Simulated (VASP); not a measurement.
# Zr3Tl (Pm-3m) in VASP: further runs

The runs below take Zr3Tl through single point, with r2SCAN.

Everything below comes from runs of VASP 6.6.1. Logs are shortened: lines on timing, memory, paths and dates and some standing lists are left out, and cuts for length are marked.

### Step 1. The cell of the first run

It takes space group Pm-3m (No. 221, cubic). Conventional cell: a = 4.474 Å, b = 4.474 Å, c = 4.474 Å, α = 90.00°, β = 90.00°, γ = 90.00°. Within 4.2 Å of Zr (site symmetry 4/mmm) lie 8 Zr at 3.16 Å and 4 Tl at 3.16 Å. Tl (site symmetry m-3m) has 12 Zr at 3.16 Å within 4.2 Å.

### Step 2. Single point, r2SCAN

Contents of POSCAR:

```
Zr3Tl
1.0
    4.4738997300      0.0000000000      0.0000000000
    0.0000000000      4.4738997300      0.0000000000
    0.0000000000      0.0000000000      4.4738997300
Zr Tl
3 1
Direct
    0.0000000000      0.5000000000      0.5000000000
    0.5000000000      0.0000000000      0.5000000000
    0.5000000000      0.5000000000      0.0000000000
    0.0000000000      0.0000000000      0.0000000000
```

Contents of INCAR.step1:

```
SYSTEM = Zr3Tl
PREC = Accurate ; ENCUT = 520
ISMEAR = -1 ; SIGMA = 0.1
LREAL = .FALSE. ; LASPH = .TRUE.
NELM = 100 ; NBANDS = 32
GGA = PE ; ALGO = Normal
EDIFF = 1E-4 ; LWAVE = .TRUE.
LCHARG = .FALSE.
```

Contents of INCAR.step2:

```
SYSTEM = Zr3Tl
PREC = Accurate ; ENCUT = 520
EDIFF = 1E-6 ; ISMEAR = -1
SIGMA = 0.1 ; LREAL = .FALSE.
LASPH = .TRUE. ; NELM = 100
ALGO = Normal ; ISIF = 2
LWAVE = .FALSE. ; LCHARG = .FALSE.
METAGGA = R2SCAN ; LMIXTAU = .TRUE.
NBANDS = 32 ; ISTART = 1
```

Contents of KPOINTS:

```
Automatic mesh
0
G
  5 5 5
  0 0 0
```

Potentials or basis: VASP PAW PBE potentials, release 64 (Zr_sv, Tl_d).

Launch:

```
> cat potpaw_PBE.64/Zr_sv/POTCAR potpaw_PBE.64/Tl_d/POTCAR > POTCAR
> cp INCAR.step1 INCAR
> mpirun -np 1 vasp_std > vasp.out
> cp INCAR.step2 INCAR
> mpirun -np 1 vasp_std > vasp.out
```

OUTCAR:

```text
SYSTEM = Zr3Tl
   PREC = Accurate
   ENCUT = 520
   EDIFF = 1E-6
   ISMEAR = -1
   LREAL = .FALSE.
   LASPH = .TRUE.
   NELM = 100
   ISIF = 2
   METAGGA = R2SCAN
   ISTART = 1

 ion  position               nearest neighbor table
   1  0.000  0.500  0.500-   2 3.16   3 3.16   4 3.16   3 3.16   4 3.16   2 3.16   4 3.16   4 3.16
                             2 3.16   3 3.16   3 3.16   2 3.16
   2  0.500  0.000  0.500-   1 3.16   3 3.16   4 3.16   3 3.16   4 3.16   1 3.16   3 3.16   3 3.16
                             1 3.16   4 3.16   4 3.16   1 3.16
   3  0.500  0.500  0.000-   1 3.16   2 3.16   4 3.16   1 3.16   2 3.16   2 3.16   4 3.16   2 3.16
                             1 3.16   4 3.16   1 3.16   4 3.16
   4  0.000  0.000  0.000-   1 3.16   2 3.16   3 3.16   1 3.16   2 3.16   1 3.16   3 3.16   1 3.16
                             2 3.16   3 3.16   2 3.16   3 3.16

  LATTYP: Found a simple cubic cell.
 ALAT       =     4.4738997300

  Lattice vectors:

 A1 = (   4.4738997300,   0.0000000000,   0.0000000000)
 A2 = (   0.0000000000,   4.4738997300,   0.0000000000)
 A3 = (   0.0000000000,   0.0000000000,   4.4738997300)

Analysis of symmetry for initial positions (statically):
=====================================================================
 Subroutine PRICEL returns:
 Original cell was already a primitive cell.

 Routine SETGRP: Setting up the symmetry group for a
 simple cubic supercell.

 Subroutine GETGRP returns: Found 48 space group operations
 (whereof 48 operations were pure point group operations)
 out of a pool of 48 trial point group operations.

The static configuration has the point symmetry O_h .

Analysis of symmetry for dynamics (positions and initial velocities):
=====================================================================
 Subroutine PRICEL returns:
 Original cell was already a primitive cell.

 Routine SETGRP: Setting up the symmetry group for a
 simple cubic supercell.

 Subroutine GETGRP returns: Found 48 space group operations
 (whereof 48 operations were pure point group operations)
 out of a pool of 48 trial point group operations.

The dynamic configuration has the point symmetry O_h .

 Subroutine INISYM returns: Found 48 space group operations
 (whereof 48 operations are pure point group operations),
 and found     1 'primitive' translations

----------------------------------------------------------------------------------------

                                     Primitive cell

  volume of cell :      89.5486

  direct lattice vectors                    reciprocal lattice vectors
     4.473899730  0.000000000  0.000000000     0.223518644  0.000000000  0.000000000
     0.000000000  4.473899730  0.000000000     0.000000000  0.223518644  0.000000000
     0.000000000  0.000000000  4.473899730     0.000000000  0.000000000  0.223518644

  length of vectors
     4.473899730  4.473899730  4.473899730     0.223518644  0.223518644  0.223518644

  position of ions in fractional coordinates (direct lattice)
     0.000000000  0.500000000  0.500000000
     0.500000000  0.000000000  0.500000000
     0.500000000  0.500000000  0.000000000
     0.000000000  0.000000000  0.000000000

  ion indices of the primitive-cell ions
   primitive index   ion index
                 1           1
                 2           2
                 3           3
                 4           4

----------------------------------------------------------------------------------------

 KPOINTS: Automatic mesh

Automatic generation of k-mesh.
 Grid dimensions read from file:
 generate k-points for:    5    5    5

 Generating k-lattice:

  Cartesian coordinates                     Fractional coordinates (reciprocal lattice)
     0.044703729  0.000000000  0.000000000     0.200000000  0.000000000  0.000000000
     0.000000000  0.044703729  0.000000000     0.000000000  0.200000000  0.000000000
     0.000000000  0.000000000  0.044703729     0.000000000  0.000000000  0.200000000

  Length of vectors
     0.044703729  0.044703729  0.044703729

  Shift w.r.t. Gamma in fractional coordinates (k-lattice)
     0.000000000  0.000000000  0.000000000

 Subroutine IBZKPT returns following result:
 ===========================================

 Found     10 irreducible k-points:

 Following reciprocal coordinates:
            Coordinates               Weight
  0.000000  0.000000  0.000000      1.000000
  0.200000  0.000000  0.000000      6.000000
  0.400000  0.000000  0.000000      6.000000
  0.200000  0.200000  0.000000     12.000000
  0.400000  0.200000  0.000000     24.000000
  0.400000  0.400000  0.000000     12.000000
  0.200000  0.200000  0.200000      8.000000
  0.400000  0.200000  0.200000     24.000000
  0.400000  0.400000  0.200000     24.000000
  0.400000  0.400000  0.400000      8.000000
   k-points           NKPTS =     10   k-points in BZ     NKDIM =     10   number of bands    NBANDS=     32
   number of dos      NEDOS =    301   number of ions     NIONS =      4
   total plane-waves  NPLWV =  46656
   dimension x,y,z NGX =    36 NGY =   36 NGZ =   36
   dimension x,y,z NGXF=    72 NGYF=   72 NGZF=   72
   ions per type =               3   1
   NGX,Y,Z   is equivalent  to a cutoff of  13.38, 13.38, 13.38 a.u.
   NGXF,Y,Z  is equivalent  to a cutoff of  26.75, 26.75, 26.75 a.u.
 SYSTEM =  Zr3Tl
   PREC   = accura    normal or accurate (medium, high low for compatibility)
   ISTART =      1    job   : 0-new  1-cont  2-samecut
   ICHARG =      0    charge: 1-file 2-atom 10-const
   ISPIN  =      1    spin polarized calculation?
   LNONCOLLINEAR =      F non collinear calculations
   LSORBIT =      F    spin-orbit coupling
   LASPH  =      T    aspherical Exc in radial PAW
   ENCUT  =  520.0 eV  38.22 Ry    6.18 a.u.   8.32  8.32  8.32*2*pi/ulx,y,z
   NELM   =    100;   NELMIN=  2; NELMDL=  0     # of ELM steps
   EDIFF  = 0.1E-05   stopping-criterion for ELM
   LREAL  =      F    real-space projection
   EDIFFG = 0.1E-04   stopping-criterion for IOM
   NSW    =      0    number of steps for IOM
   IBRION =     -1    ionic relax: 0-MD 1-quasi-New 2-CG
   NFREE  =      0    steps in history (QN), initial steepest desc. (CG)
   ISIF   =      2    stress and relaxation
   ISYM   =      2    0-nonsym 1-usesym 2-fastsym
   POTIM  = 0.5000    time-step for ionic-motion
   TEBEG  =    0.0;   TEEND  =   0.0 temperature during run
   PSTRESS=    0.0 pullay stress
   NELECT =      49.0000    total number of electrons
   NUPDOWN=      -1.0000    fix difference up-down
   EMIN   =  10.00;   EMAX   =-10.00  energy-range for DOS
   EFERMI =   0.00;   METHOD = LEGACY
   ISMEAR =    -1;   SIGMA  =   0.10  broadening in eV -4-tet -1-fermi 0-gaus
   EFERMI_NEDOS =   21; number of points for ismear=-14 and -15
   IALGO  =     38    algorithm
   IMIX   =      4    mixing-type and parameters
     AMIX     =   0.40;   BMIX     =  1.00
     AMIX_MAG =   1.60;   BMIX_MAG =  1.00
  volume/ion in A,a.u.               =      22.39       151.08
  Fermi-wavevector in a.u.,A,eV,Ry     =   1.339021  2.530382 24.394924  1.792976
  Thomas-Fermi vector in A             =   2.467445
   LORBIT       =      0    0 simple, 1 ext, 2 COOP (PROOUT), +10 PAW based schemes
   METAGGA = R2SCAN    functional components
   LHFCALC =     F    Hartree Fock is set to
   AEXX    =    0.0000 exact exchange contribution
   IVDW    =     0    specifies the selected vdW correction
   LEPSILON=     F    determine dielectric tensor
   LRPA    =     F    only Hartree local field effects (RPA)
 non-spin polarized calculation
  energy-cutoff  :      520.00
  volume of cell :       89.55
 maximum number of plane-waves:      2469
 NGX is ok and might be reduce to    36
   NGX = 17   NGY = 17   NGZ = 17

 number of electron      49.0000004 magnetization

 Free energy of the ion-electron system (eV)
  ---------------------------------------------------
  ext. energy  EPLUGINS =         0.00000000
  ---------------------------------------------------
  free energy    TOTEN  =      -122.11895502 eV

  energy without entropy =     -122.01491478  energy(sigma->0) =     -122.06693490

 E-fermi :   9.3912     XC(G=0): -12.2650

 val. band max:        9.2710486123   @ k =   0.2000   0.2000   0.0000
 cond. band min:       9.4371452239   @ k =   0.4000   0.2000   0.2000
 fundamental gap:      0.1660966116
 Fermi energy:         9.3911588991

 k-point     1 :       0.0000    0.0000    0.0000
  band No.  band energies     occupation
      1     -41.1413      2.00000
      2     -40.9638      2.00000
      3     -40.9638      2.00000
      4     -18.8011      2.00000
      5     -18.8011      2.00000
      6     -18.8011      2.00000
[... 24 lines left out ...]
     31      13.8996      0.00000
     32      13.9729      0.00000

 k-point     2 :       0.2000    0.0000    0.0000
  band No.  band energies     occupation
      1     -41.1264      2.00000
      2     -40.9787      2.00000
      3     -40.9636      2.00000
      4     -18.7614      2.00000
      5     -18.7614      2.00000
      6     -18.7441      2.00000
[... 24 lines left out ...]
     31      13.1405      0.00000
     32      13.7616      0.00000

 k-point     3 :       0.4000    0.0000    0.0000
  band No.  band energies     occupation
      1     -41.0918      2.00000
      2     -41.0134      2.00000
      3     -40.9633      2.00000
      4     -18.6759      2.00000
      5     -18.6759      2.00000
      6     -18.6037      2.00000
[... 24 lines left out ...]
     31      11.9844      0.00000
     32      12.3759      0.00000

 k-point     4 :       0.2000    0.2000    0.0000
  band No.  band energies     occupation
      1     -41.1127      2.00000
      2     -40.9841      2.00000
      3     -40.9717      2.00000
      4     -18.7871      2.00000
      5     -18.7207      2.00000
      6     -18.6478      2.00000
[... 24 lines left out ...]
     31      12.6053      0.00000
     32      13.3992      0.00000

 k-point     5 :       0.4000    0.2000    0.0000
  band No.  band energies     occupation
      1     -41.0802      2.00000
      2     -41.0134      2.00000
      3     -40.9744      2.00000
      4     -18.7283      2.00000
      5     -18.6314      2.00000
      6     -18.6092      2.00000
[... 24 lines left out ...]
     31      12.3791      0.00000
     32      12.8601      0.00000

 k-point     6 :       0.4000    0.4000    0.0000
  band No.  band energies     occupation
      1     -41.0514      2.00000
      2     -41.0168      2.00000
      3     -40.9992      2.00000
      4     -18.7910      2.00000
      5     -18.6408      2.00000
      6     -18.5286      2.00000
[... 24 lines left out ...]
     31      12.1514      0.00000
     32      12.6609      0.00000

 k-point     7 :       0.2000    0.2000    0.2000
  band No.  band energies     occupation
      1     -41.1003      2.00000
      2     -40.9839      2.00000
      3     -40.9839      2.00000
      4     -18.8277      2.00000
      5     -18.6453      2.00000
      6     -18.6453      2.00000
[... 24 lines left out ...]
     31      12.6288      0.00000
     32      12.8443      0.00000

 k-point     8 :       0.4000    0.2000    0.2000
  band No.  band energies     occupation
      1     -41.0705      2.00000
      2     -41.0134      2.00000
      3     -40.9836      2.00000
      4     -18.7899      2.00000
      5     -18.6617      2.00000
      6     -18.6460      2.00000
[... 24 lines left out ...]
     31      12.3416      0.00000
     32      12.8621      0.00000

 k-point     9 :       0.4000    0.4000    0.2000
  band No.  band energies     occupation
      1     -41.0463      2.00000
      2     -41.0165      2.00000
      3     -41.0039      2.00000
      4     -18.8144      2.00000
      5     -18.7619      2.00000
      6     -18.6590      2.00000
[... 24 lines left out ...]
     31      12.3069      0.00000
     32      12.7051      0.00000

 k-point    10 :       0.4000    0.4000    0.4000
  band No.  band energies     occupation
      1     -41.0332      2.00000
      2     -41.0162      2.00000
      3     -41.0162      2.00000
      4     -18.9099      2.00000
      5     -18.7741      2.00000
      6     -18.7715      2.00000
[... 24 lines left out ...]
     31      12.3417      0.00000
     32      12.7664      0.00000

------------------------ aborting loop because EDIFF is reached ----------------------------------------

  FORCE on cell =-STRESS in cart. coord.  units (eV):
  Direction    XX          YY          ZZ          XY          YZ          ZX
  --------------------------------------------------------------------------------------
  -------------------------------------------------------------------------------------
  Total        0.0984791      0.0984791      0.0984791      0.0000000     -0.0000000     -0.0000000
  in kB        1.7619588      1.7619588      1.7619588      0.0000000     -0.0000000     -0.0000000
  external PRESSURE =       1.7619588 kB  Pullay stress =       0.0000000 kB

 VOLUME and BASIS-vectors are now :
 -----------------------------------------------------------------------------
  energy-cutoff  :      520.00
  volume of cell :       89.55
      direct lattice vectors                 reciprocal lattice vectors
     4.473899730  0.000000000  0.000000000     0.223518644  0.000000000  0.000000000
     0.000000000  4.473899730  0.000000000     0.000000000  0.223518644  0.000000000
     0.000000000  0.000000000  4.473899730     0.000000000  0.000000000  0.223518644

 POSITION                                       TOTAL-FORCE (eV/Angst)
 -----------------------------------------------------------------------------------
      0.00000      2.23695      2.23695         0.000000      0.000000      0.000000
      2.23695      0.00000      2.23695         0.000000      0.000000      0.000000
      2.23695      2.23695      0.00000         0.000000      0.000000      0.000000
      0.00000      0.00000      0.00000         0.000000      0.000000      0.000000
 -----------------------------------------------------------------------------------
    total drift:                                0.000000      0.000000      0.000000

  FREE ENERGIE OF THE ION-ELECTRON SYSTEM (eV)
  ---------------------------------------------------
  free  energy   TOTEN  =      -122.1189550203 eV

  energy  without entropy=     -122.0149147798  energy(sigma->0) =     -122.06693490
```

Wall time 61 s (1 thread of Intel Xeon Platinum 8488C (Sapphire Rapids), shared host); peak memory 0.22 GiB.

What came out:

* Free energy: -122.1190 eV
* Pressure: 0.2 GPa
* Band gap on the k mesh: zero (an odd number of electrons rules out a gap without spin polarisation)

Caveat: the PAW data sets were made with another functional, which shifts forces and pressure a little; spin-orbit coupling is left out, which moves the levels of the heavy elements.

### Step 3. Single point, r2SCAN

POSCAR is that of step 2.

Contents of INCAR.step1:

```
PREC = Accurate ; ENCUT = 520
ISMEAR = -1 ; SIGMA = 0.1
LREAL = False ; LASPH = True
NELM = 80 ; NBANDS = 32
GGA = PE ; ALGO = Normal
EDIFF = 1E-4 ; LWAVE = True
LCHARG = False
```

Contents of INCAR.step2:

```
PREC = Accurate ; ENCUT = 520
EDIFF = 1E-6 ; ISMEAR = -1
SIGMA = 0.1 ; LREAL = False
LASPH = True ; NELM = 80
ALGO = Normal ; ISIF = 2
LWAVE = False ; LCHARG = True
METAGGA = R2SCAN ; LMIXTAU = True
LELF = True ; LVHAR = True
NBANDS = 32 ; ISTART = 1
```

Contents of KPOINTS:

```
regular mesh
0
Gamma
  5 5 5
```

Potentials or basis: VASP PAW PBE potentials, release 64 (Zr_sv, Tl_d).

Launch:

```
> cat potpaw_PBE.64/Zr_sv/POTCAR potpaw_PBE.64/Tl_d/POTCAR > POTCAR
> cp INCAR.step1 INCAR
> mpirun -np 1 vasp_std > vasp.out
> cp INCAR.step2 INCAR
> mpirun -np 1 vasp_std > vasp.out
```

Run time: 67 s. Hardware: 1 thread of Intel Xeon Platinum 8488C (Sapphire Rapids), shared host; peak memory 0.22 GiB.

Results (log left out):

```yaml
Free_energy: -122.1190 eV
Pressure: 0.2 GPa
Band_gap_on_the_k_mesh: zero (an odd number of electrons rules out a gap without spin polarisation)
```

Levels at points of the mesh, in eV from the Fermi level:
```tsv
k point	band 20	band 21	band 22	band 23	band 24	band 25	band 26	band 27	band 28	band 29
(0.00, 0.00, 0.00)	-1.51	-1.51	-1.43	-1.43	-1.43	0.76	0.76	0.76	2.69	2.69
```

Caveat: the PAW data sets were made with another functional, which shifts forces and pressure a little; spin-orbit coupling is left out, which moves the levels of the heavy elements.

The gap in the log of VASP goes by the Fermi energy; the results here count the filled bands.